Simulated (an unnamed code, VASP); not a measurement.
# BAs: VASP beside the unnamed code, part 2 of 2

One calculation is typed for both programs; each brings its own data sets. How far apart do they land? The cell is taken from a series of runs on this material, whose earlier steps may have relaxed, scaled, displaced or heated it; both programs get it as it stands.

VASP 6.6.1 and the unnamed code.

So far: Starting point; the unnamed code: zone-centre phonons, PBE.

**3. VASP: zone-centre phonons, PBE**

Level of this step: PBE; plane waves and PAW (B, As) (VASP).

The same cell, functional and mesh now go to VASP, with its own data sets.

Lines of VASP's logs that name or quote its potential files are left out.

INCAR

```
SYSTEM = BAs
PREC = Accurate
ENCUT = 500
EDIFF = 1E-08
NELM = 120
ISMEAR = 0
SIGMA = 0.01
LREAL = .FALSE.
ALGO = Normal
GGA = PE
NBANDS = 10
LORBIT = 11
LWAVE = .FALSE.
LCHARG = .FALSE.
ISIF = 2
IBRION = 8
LEPSILON = .TRUE.
LASPH = .TRUE.
GGA_COMPAT = .FALSE.
EFERMI = MIDGAP
KPAR = 2
```

POSCAR

```
BAs
1.0
    0.0000000000      2.4046640114      2.4046640114
    2.4046640114      0.0000000000      2.4046640114
    2.4046640114      2.4046640114      0.0000000000
B As
1 1
Direct
    0.0000000000      0.0000000000      0.0000000000
    0.7500000000      0.7500000000      0.7500000000
```

KPOINTS

```
Automatic mesh
0
Gamma
12 12 12
0 0 0
```

The projector-augmented-wave data sets are B and As (PBE family, release 64).

On the command line:

```
$ mpirun -np 2 vasp_std
```

Numbers of over 12 decimals in the logs are rounded to 6 here.

The log of the run:

```text
[banner, memory and clock lines left out]
running    2 mpi-ranks, on    1 nodes
 distrk:  each k-point on    1 cores,    2 groups
 distr:  one band on    1 cores,    1 groups

 POSCAR found type information on POSCAR B As
 POSCAR found :  2 types and       2 ions
 LDA part: xc-table for (Slater+PW92), standard interpolation
 POSCAR, INCAR and KPOINTS ok, starting setup
 FFT: planning ... GRIDC
 FFT: planning ... GRID_SOFT
 FFT: planning ... GRID
 WAVECAR not read
 entering main loop
       N       E                     dE             d eps       ncg     rms          rms(c)
DAV:   1     0.124162609354E+02    0.12416E+02   -0.37529E+03  1448   0.686E+02
DAV:   2    -0.113307344712E+02   -0.23747E+02   -0.22689E+02  1972   0.107E+02
DAV:   3    -0.120121436981E+02   -0.68141E+00   -0.68005E+00  1738   0.175E+01
DAV:   4    -0.120140213276E+02   -0.18776E-02   -0.18775E-02  1770   0.102E+00
DAV:   5    -0.120140238282E+02   -0.25006E-05   -0.25006E-05  1712   0.368E-02    0.479E+00
DAV:   6    -0.114743386083E+02    0.53969E+00   -0.15820E+00  1544   0.545E+00    0.234E+00
DAV:   7    -0.114195385922E+02    0.54800E-01   -0.18060E-01  1748   0.224E+00    0.963E-01
DAV:   8    -0.114130198889E+02    0.65187E-02   -0.20379E-02  1582   0.858E-01    0.990E-02
DAV:   9    -0.114133277591E+02   -0.30787E-03   -0.73702E-04  1646   0.169E-01    0.565E-02
DAV:  10    -0.114134928159E+02   -0.16506E-03   -0.22030E-04  1558   0.956E-02    0.130E-02
DAV:  11    -0.114134984310E+02   -0.56151E-05   -0.60630E-06  1840   0.176E-02    0.109E-02
DAV:  12    -0.114134984943E+02   -0.63328E-07   -0.28313E-06  1584   0.984E-03    0.327E-03
DAV:  13    -0.114134985435E+02   -0.49202E-07   -0.83905E-08  1758   0.202E-03    0.113E-03
DAV:  14    -0.114134986613E+02   -0.11783E-06   -0.16480E-08  1574   0.880E-04    0.114E-04
DAV:  15    -0.114134986663E+02   -0.49286E-08   -0.38599E-10   916   0.155E-04
   1 F= -.11413499E+02 E0= -.11413499E+02  d E =0.000000E+00
 Linear response reoptimize wavefunctions to high precision
DAV:   1    -0.114134986569E+02    0.93480E-08   -0.10472E-10  1016   0.588E-05
DAV:   2    -0.114134986569E+02    0.86970E-11   -0.41135E-12   860   0.149E-05
 Linear response G [H, r] |phi>, progress :
  Direction:   1
       N       E                     dE             d eps       ncg     rms
RMM:   1    -0.474872976409E+02   -0.47487E+02   -0.56413E+01  3646   0.462E+01
RMM:   2    -0.364684544457E+02    0.11019E+02   -0.29350E+00  2379   0.113E+01
RMM:   3    -0.364782607559E+02   -0.98063E-02   -0.11497E-02  2487   0.927E-01
RMM:   4    -0.364795057752E+02   -0.12450E-02    0.11643E-03  2555   0.105E-01
RMM:   5    -0.364796381938E+02   -0.13242E-03    0.14308E-04  2553   0.125E-02
RMM:   6    -0.364796515125E+02   -0.13319E-04    0.15479E-05  2557   0.192E-03
RMM:   7    -0.364796529050E+02   -0.13925E-05    0.28322E-06  2334   0.446E-04
RMM:   8    -0.364796530555E+02   -0.15053E-06   -0.46598E-07  2098   0.264E-04
RMM:   9    -0.364796530571E+02   -0.15239E-08   -0.75676E-07  1925   0.244E-04
RMM:  10    -0.364796530631E+02   -0.60761E-08   -0.11297E-06  1656   0.244E-04
RMM:  11    -0.364796530900E+02   -0.26879E-07    0.44342E-06  1499   0.244E-04
 Linear response G [H, r] |phi>, progress :
  Direction:   2
       N       E                     dE             d eps       ncg     rms
RMM:   1    -0.468681197649E+02   -0.46868E+02   -0.82285E+01  3645   0.440E+01
RMM:   2    -0.381793647022E+02    0.86888E+01   -0.19585E+00  2362   0.984E+00
RMM:   3    -0.381986711058E+02   -0.19306E-01   -0.94258E-04  2508   0.754E-01
RMM:   4    -0.382000385726E+02   -0.13675E-02    0.11921E-03  2545   0.845E-02
RMM:   5    -0.382001660095E+02   -0.12744E-03    0.13969E-04  2569   0.102E-02
RMM:   6    -0.382001788825E+02   -0.12873E-04    0.14752E-05  2548   0.162E-03
RMM:   7    -0.382001802300E+02   -0.13475E-05    0.12545E-06  2300   0.408E-04
RMM:   8    -0.382001803727E+02   -0.14266E-06   -0.19428E-07  2102   0.258E-04
RMM:   9    -0.382001803738E+02   -0.11215E-08   -0.58540E-07  1953   0.242E-04
RMM:  10    -0.382001803783E+02   -0.45550E-08   -0.21233E-06  1725   0.242E-04
RMM:  11    -0.382001803881E+02   -0.97925E-08    0.14276E-06  1527   0.243E-04
 Linear response G [H, r] |phi>, progress :
  Direction:   3
       N       E                     dE             d eps       ncg     rms
RMM:   1    -0.255508364471E+02   -0.25551E+02    0.11735E+02  3466   0.431E+01
RMM:   2    -0.222642059104E+02    0.32866E+01   -0.24547E+00  2341   0.994E+00
RMM:   3    -0.222604264531E+02    0.37795E-02   -0.31823E-02  2485   0.924E-01
RMM:   4    -0.222601122584E+02    0.31419E-03   -0.42806E-04  2543   0.107E-01
RMM:   5    -0.222601042416E+02    0.80168E-05   -0.14748E-05  2522   0.135E-02
RMM:   6    -0.222601036250E+02    0.61656E-06   -0.10360E-06  2525   0.193E-03
RMM:   7    -0.222601035529E+02    0.72094E-07   -0.14335E-07  2279   0.365E-04
RMM:   8    -0.222601035821E+02   -0.29204E-07   -0.14725E-06  2036   0.154E-04
RMM:   9    -0.222601036163E+02   -0.34213E-07   -0.52374E-07  1831   0.131E-04
RMM:  10    -0.222601036187E+02   -0.23946E-08   -0.27783E-06  1591   0.131E-04
RMM:  11    -0.222601036189E+02   -0.19212E-09    0.25586E-08  1421   0.131E-04
 Linear response to external field (no local field effect), progress :
  Direction:   1
[...]
Linear response to external field, progress :
  Direction:   1
       N       E                     dE             d eps       ncg     rms          rms(c)
RMM:   1    -0.687098284383E+00   -0.68710E+00   -0.31301E+00 12646   0.303E+00
RMM:   2    -0.705332888145E+00   -0.18235E-01   -0.72381E-03  9257   0.418E-01    0.128E+00
RMM:   3    -0.697343923351E+00    0.79890E-02   -0.58458E-03  9441   0.453E-01    0.754E-01
RMM:   4    -0.732662055715E+00   -0.35318E-01   -0.86662E-03  9255   0.578E-01    0.840E-02
RMM:   5    -0.738527996092E+00   -0.58659E-02   -0.19981E-04  9445   0.943E-02    0.124E-02
RMM:   6    -0.738858633015E+00   -0.33064E-03   -0.33538E-06  9714   0.132E-02    0.631E-03
RMM:   7    -0.739132118434E+00   -0.27349E-03   -0.23359E-06  9445   0.114E-02    0.529E-04
RMM:   8    -0.739139908169E+00   -0.77897E-05   -0.28414E-08 10016   0.802E-04    0.163E-04
RMM:   9    -0.739138508864E+00    0.13993E-05   -0.93378E-09  9269   0.335E-04    0.414E-05
RMM:  10    -0.739138951114E+00   -0.44225E-06   -0.60602E-09  8685   0.101E-04    0.514E-06
 change of polarisation eV/A/(eV/A) component  1 :     1.365     0.355     0.218
 dielectric tensor                  component  1 :     9.879     2.309     1.421
 Linear response to external field, progress :
  Direction:   2
       N       E                     dE             d eps       ncg     rms          rms(c)
RMM:   1    -0.687182831200E+00   -0.68718E+00   -0.31310E+00 12643   0.303E+00
RMM:   2    -0.705333545970E+00   -0.18151E-01   -0.71820E-03  9259   0.417E-01    0.128E+00
RMM:   3    -0.697343582473E+00    0.79900E-02   -0.58510E-03  9437   0.453E-01    0.754E-01
RMM:   4    -0.732661568291E+00   -0.35318E-01   -0.86724E-03  9254   0.578E-01    0.840E-02
RMM:   5    -0.738527950945E+00   -0.58664E-02   -0.20012E-04  9447   0.943E-02    0.124E-02
RMM:   6    -0.738858697034E+00   -0.33075E-03   -0.33826E-06  9711   0.132E-02    0.631E-03
RMM:   7    -0.739132078653E+00   -0.27338E-03   -0.23308E-06  9454   0.114E-02    0.529E-04
RMM:   8    -0.739139863564E+00   -0.77849E-05   -0.14600E-08 10010   0.801E-04    0.163E-04
RMM:   9    -0.739138467343E+00    0.13962E-05    0.54826E-09  9254   0.336E-04    0.416E-05
RMM:  10    -0.739138911488E+00   -0.44414E-06    0.68920E-09  8692   0.993E-05    0.531E-06
 change of polarisation eV/A/(eV/A) component  2 :     0.295     1.365     0.215
 dielectric tensor                  component  2 :     1.922     9.879     1.399
 Linear response to external field, progress :
  Direction:   3
       N       E                     dE             d eps       ncg     rms          rms(c)
RMM:   1    -0.687229749490E+00   -0.68723E+00   -0.31314E+00 12647   0.303E+00
RMM:   2    -0.705333609411E+00   -0.18104E-01   -0.71804E-03  9255   0.418E-01    0.128E+00
RMM:   3    -0.697343953851E+00    0.79897E-02   -0.58427E-03  9441   0.453E-01    0.754E-01
RMM:   4    -0.732662637740E+00   -0.35319E-01   -0.86645E-03  9256   0.578E-01    0.840E-02
RMM:   5    -0.738528030757E+00   -0.58654E-02   -0.19989E-04  9447   0.943E-02    0.124E-02
RMM:   6    -0.738858578546E+00   -0.33055E-03   -0.33352E-06  9714   0.132E-02    0.632E-03
RMM:   7    -0.739132117869E+00   -0.27354E-03   -0.23266E-06  9453   0.114E-02    0.529E-04
RMM:   8    -0.739139923401E+00   -0.78055E-05   -0.27129E-08 10017   0.802E-04    0.163E-04
RMM:   9    -0.739138525465E+00    0.13979E-05   -0.82516E-09  9253   0.336E-04    0.417E-05
RMM:  10    -0.739138968467E+00   -0.44300E-06   -0.66488E-09  8670   0.988E-05    0.537E-06
 change of polarisation eV/A/(eV/A) component  3 :     0.244     0.330     1.365
 dielectric tensor                  component  3 :     1.585     2.147     9.879
 Linear response DOF=           2
 Linear response progress:
  Degree of freedom:   1/  2
       N       E                     dE             d eps       ncg     rms          rms(c)
RMM:   1    -0.427779937524E-01   -0.42778E-01    0.33836E-03 13174   0.108E+00
RMM:   2    -0.399853822680E-01    0.27926E-02   -0.92288E-04  8782   0.215E-01    0.928E-02
RMM:   3    -0.400679979284E-01   -0.82616E-04   -0.40369E-05  9280   0.608E-02    0.497E-02
RMM:   4    -0.403358937377E-01   -0.26790E-03   -0.56181E-05  9042   0.581E-02    0.793E-03
RMM:   5    -0.403102922841E-01    0.25601E-04    0.29211E-06  9533   0.924E-03    0.693E-04
RMM:   6    -0.403080762043E-01    0.22161E-05    0.38692E-08  9569   0.851E-04    0.332E-04
RMM:   7    -0.403074649535E-01    0.61125E-06   -0.76558E-08  9603   0.410E-04    0.517E-05
RMM:   8    -0.403076714244E-01   -0.20647E-06   -0.26599E-07  9786   0.948E-05    0.166E-05
RMM:   9    -0.403076341276E-01    0.37297E-07   -0.26613E-07  9970   0.370E-05    0.465E-06
RMM:  10    -0.403076401998E-01   -0.60722E-08   -0.28278E-07  9747   0.175E-05    0.541E-07
RMM:  11    -0.403076427056E-01   -0.25058E-08   -0.28228E-07  7982   0.107E-05    0.151E-07
RMM:  12    -0.403076426288E-01    0.76811E-10   -0.28071E-07  5972   0.107E-05    0.431E-08
 first order change of Fermi-energy   0.24599E+01
 force on displaced ion       1 direction 1 : -16.159  -0.000  -0.000
 Born effective charge ion    1 direction 1 :  -0.475   0.000   0.000
 Linear response progress:
  Degree of freedom:   2/  2
       N       E                     dE             d eps       ncg     rms          rms(c)
RMM:   1    -0.389407173300E-01   -0.38941E-01    0.33131E-02 13421   0.114E+00
RMM:   2    -0.369318391217E-01    0.20089E-02   -0.14769E-03  8911   0.213E-01    0.934E-02
RMM:   3    -0.367576125486E-01    0.17423E-03   -0.13014E-04  9512   0.293E-02    0.556E-02
RMM:   4    -0.367620016383E-01   -0.43891E-05   -0.11089E-04  9290   0.365E-02    0.358E-03
RMM:   5    -0.367537135558E-01    0.82881E-05   -0.95856E-06  9727   0.372E-03    0.852E-04
RMM:   6    -0.367502087958E-01    0.35048E-05   -0.73189E-07  9574   0.103E-03    0.230E-04
RMM:   7    -0.367479010829E-01    0.23077E-05   -0.32511E-07  9808   0.379E-04    0.348E-05
RMM:   8    -0.367478330555E-01    0.68027E-07   -0.93216E-08 10058   0.437E-05    0.243E-05
RMM:   9    -0.367479695470E-01   -0.13649E-06   -0.94542E-08  9881   0.425E-05    0.295E-06
RMM:  10    -0.367479526258E-01    0.16921E-07   -0.47100E-08  9485   0.994E-06    0.164E-06
RMM:  11    -0.367479529243E-01   -0.29844E-09   -0.51256E-08  8577   0.945E-06    0.284E-07
 first order change of Fermi-energy  -0.24597E+01
 force on displaced ion       2 direction 1 : -16.155   0.000   0.000
 Born effective charge ion    2 direction 1 :   0.469   0.000   0.000
 Born effective charges drift removed
 Linear response finished
```

OUTCAR, selected parts (step 3):

```text
ion  position               nearest neighbor table
   1  0.000  0.000  0.000-   2 2.08   2 2.08   2 2.08   2 2.08
   2  0.750  0.750  0.750-   1 2.08   1 2.08   1 2.08   1 2.08

  LATTYP: Found a face centered cubic cell.
 ALAT       =     4.8093280228

 Subroutine GETGRP returns: Found 24 space group operations
 (whereof 24 operations were pure point group operations)

The static configuration has the point symmetry T_d .

 Found     72 irreducible k-points:

   k-points           NKPTS =     72   k-points in BZ     NKDIM =     72   number of bands    NBANDS=     10

   dimension x,y,z NGX =    28 NGY =   28 NGZ =   28
   dimension x,y,z NGXF=    56 NGYF=   56 NGZF=   56

   ENCUT  =  500.0 eV  36.75 Ry    6.06 a.u.   6.20  6.20  6.20*2*pi/ulx,y,z

   NELECT =       8.0000    total number of electrons

 k-points in reciprocal lattice and weights: Automatic mesh
   0.00000000  0.00000000  0.00000000       0.001
   0.08333333  0.00000000  0.00000000       0.005
   0.16666667  0.00000000  0.00000000       0.005
   0.25000000  0.00000000  0.00000000       0.005
   0.33333333  0.00000000  0.00000000       0.005
   0.41666667  0.00000000  0.00000000       0.005
   0.50000000  0.00000000  0.00000000       0.002
   0.08333333  0.08333333  0.00000000       0.003
   0.16666667  0.08333333  0.00000000       0.014
[...]
-0.33333333  0.50000000  0.16666667       0.007
  -0.25000000  0.50000000  0.25000000       0.003

 average (electrostatic) potential at core
       1 -27.0381       2 -48.9718

  Total        0.1042651      0.1042651      0.1042651      0.0000000      0.0000000     -0.0000000
  in kB        6.0069799      6.0069799      6.0069799      0.0000000      0.0000000     -0.0000000
  external PRESSURE =       6.0069799 kB  Pullay stress =       0.0000000 kB

  energy-cutoff  :      500.00
  volume of cell :       27.81
      direct lattice vectors                 reciprocal lattice vectors
     0.000000000  2.404664011  2.404664011    -0.207929256  0.207929256  0.207929256
     2.404664011  0.000000000  2.404664011     0.207929256 -0.207929256  0.207929256
     2.404664011  2.404664011  0.000000000     0.207929256  0.207929256 -0.207929256

 POSITION                                       TOTAL-FORCE (eV/Angst)
 -----------------------------------------------------------------------------------
      0.00000      0.00000      0.00000        -0.000000      0.000000     -0.000000
      3.60700      3.60700      3.60700         0.000000     -0.000000      0.000000
 -----------------------------------------------------------------------------------
    total drift:                                0.000000      0.000000      0.000000

 MACROSCOPIC STATIC DIELECTRIC TENSOR (including local field effects in DFT)
 ------------------------------------------------------
           9.878830    -0.000000     0.000000
          -0.000000     9.878830    -0.000000
          -0.000000     0.000000     9.878830
 ------------------------------------------------------

 PIEZOELECTRIC TENSOR (including local field effects)  for field in x, y, z        (C/m^2)
          XX          YY          ZZ          XY          YZ          ZX
  --------------------------------------------------------------------------------
  x    -0.00000    -0.00000    -0.00000     0.00000    -0.06595     0.00000
  y    -0.00000    -0.00000    -0.00000     0.00000     0.00000    -0.06595
  z     0.00000    -0.00000    -0.00000    -0.06595     0.00000     0.00000

 BORN EFFECTIVE CHARGES (including local field effects) (in |e|, cummulative output)
 ---------------------------------------------------------------------------------
 ion    1
    1    -0.46982     0.00000     0.00000
    2    -0.00000    -0.46982     0.00000
    3    -0.00000    -0.00000    -0.46982
 ion    2
    1     0.46982     0.00000    -0.00000
    2     0.00000     0.46982     0.00000
    3     0.00000     0.00000     0.46982

 Eigenvectors and eigenvalues of the dynamical matrix
 ----------------------------------------------------

   1 f  =   20.445024 THz   128.459873 2PiTHz  681.972585 cm-1    84.553786 meV
             X         Y         Z           dx          dy          dz
      0.000000  0.000000  0.000000     0.057084    0.926495    0.110809
      3.606996  3.606996  3.606996    -0.021681   -0.351894   -0.042087

   2 f  =   20.445024 THz   128.459873 2PiTHz  681.972585 cm-1    84.553786 meV
             X         Y         Z           dx          dy          dz
      0.000000  0.000000  0.000000    -0.933068    0.057554   -0.000543
      3.606996  3.606996  3.606996     0.354390   -0.021860    0.000206

   3 f  =   20.445024 THz   128.459873 2PiTHz  681.972585 cm-1    84.553786 meV
             X         Y         Z           dx          dy          dz
      0.000000  0.000000  0.000000     0.007360    0.110566   -0.928251
      3.606996  3.606996  3.606996    -0.002795   -0.041994    0.352561

   4 f/i=    0.000933 THz     0.005861 2PiTHz    0.031116 cm-1     0.003858 meV
             X         Y         Z           dx          dy          dz
      0.000000  0.000000  0.000000     0.341468    0.097055   -0.007112
      3.606996  3.606996  3.606996     0.899044    0.255535   -0.018725

   5 f/i=    0.000933 THz     0.005861 2PiTHz    0.031116 cm-1     0.003858 meV
             X         Y         Z           dx          dy          dz
      0.000000  0.000000  0.000000    -0.005844    0.046351    0.351977
      3.606996  3.606996  3.606996    -0.015385    0.122038    0.926714

   6 f/i=    0.000933 THz     0.005861 2PiTHz    0.031116 cm-1     0.003858 meV
             X         Y         Z           dx          dy          dz
      0.000000  0.000000  0.000000    -0.097140    0.338382   -0.046174
      3.606996  3.606996  3.606996    -0.255758    0.890920   -0.121570

 MACROSCOPIC STATIC DIELECTRIC TENSOR IONIC CONTRIBUTION
 ------------------------------------------------------
           0.088895     0.000000    -0.000000
           0.000000     0.088895     0.000000
          -0.000000     0.000000     0.088895
 ------------------------------------------------------

 ELASTIC MODULI CONTR FROM IONIC RELAXATION (kBar)
 Direction    XX          YY          ZZ          XY          YZ          ZX
 --------------------------------------------------------------------------------
 XX          -0.0000     -0.0000     -0.0000     -0.0000     -0.0000      0.0000
 YY          -0.0000     -0.0000     -0.0000     -0.0000     -0.0000      0.0000
 ZZ          -0.0000     -0.0000     -0.0000     -0.0000     -0.0000      0.0000
 XY          -0.0000     -0.0000     -0.0000   -153.3119      0.0000      0.0000
 YZ          -0.0000     -0.0000     -0.0000      0.0000   -153.3119      0.0000
 ZX           0.0000      0.0000      0.0000      0.0000      0.0000   -153.3119
 --------------------------------------------------------------------------------

 PIEZOELECTRIC TENSOR IONIC CONTR  for field in x, y, z        (C/m^2)
          XX          YY          ZZ          XY          YZ          ZX
  --------------------------------------------------------------------------------
  x     0.00000     0.00000     0.00000    -0.00000     0.10985     0.00000
  y    -0.00000    -0.00000    -0.00000     0.00000     0.00000     0.10985
  z     0.00000     0.00000     0.00000     0.10985     0.00000     0.00000
```

**4. Differences**

Known differences besides the potentials themselves: fixed occupations in the unnamed code, narrow Gaussian smearing in VASP; VASP's response is taken on the typed mesh, the unnamed code refines its own for the field response alone; the data sets hold 18 valence electrons in the unnamed code (on its PAW soft_1 files) and 8 in VASP; the cutoff is 420 eV in the unnamed code and 500 eV in VASP. Total energies have different zeros and are not compared.

Compared:

```
                                     quantity  unnamed  VASP  difference
                                        ε∞ xx    9.86   9.88     -0.20 %
                                        ε∞ yy    9.86   9.88     -0.20 %
                                        ε∞ zz    9.86   9.88     -0.20 %
 Born charge of B1 (mean of the diagonal) (e)   -0.44  -0.47       +0.03
Born charge of As2 (mean of the diagonal) (e)    0.44   0.47       -0.03
                   optical mode 1 to 3 (cm⁻¹)   677.2  682.0     -0.70 %
```

Modes are paired by rising frequency, not by their patterns, so a pair may set unlike modes beside each other; they are those without the splitting of longitudinal modes.

**5. Outcome**

```json
{
 "r.m.s. difference of the optical zone-centre modes, each program's sorted by frequency (zone-centre phonons, PBE)": "4.8 cm⁻¹",
 "difference in optical mode 1 to 3 (zone-centre phonons, PBE)": "-0.7 %"
}
```

What this shows: The r.m.s. difference of the optical zone-centre modes, each program's sorted by frequency is 4.8 cm⁻¹ (zone-centre phonons, PBE). The data sets hold unlike numbers of valence electrons (18 in the unnamed code and 8 in VASP), so part of the differences may come from the potentials. Among the rows given in per cent, the largest difference of the zone-centre phonons, PBE pair is in optical mode 1 to 3, -0.7 %. Such differences can come from data sets, numerical settings and the points named under the comparisons, not from the functional's error against experiment.

[Lines on the potential files, build, host, timing and source positions are cut from VASP's logs without a mark.]

[Logs are printed without paths, hosts, clocks, repeated set-up lines and the standing remarks that a program may print on its own settings, such as how far it seeks lower states.]

[Hosts, paths, dates, database ids (printed as entryN), source tags and the programs' standing remarks are cut or masked in the printed files.]

[VASP runs that did not converge can be left out without a line of their own.]
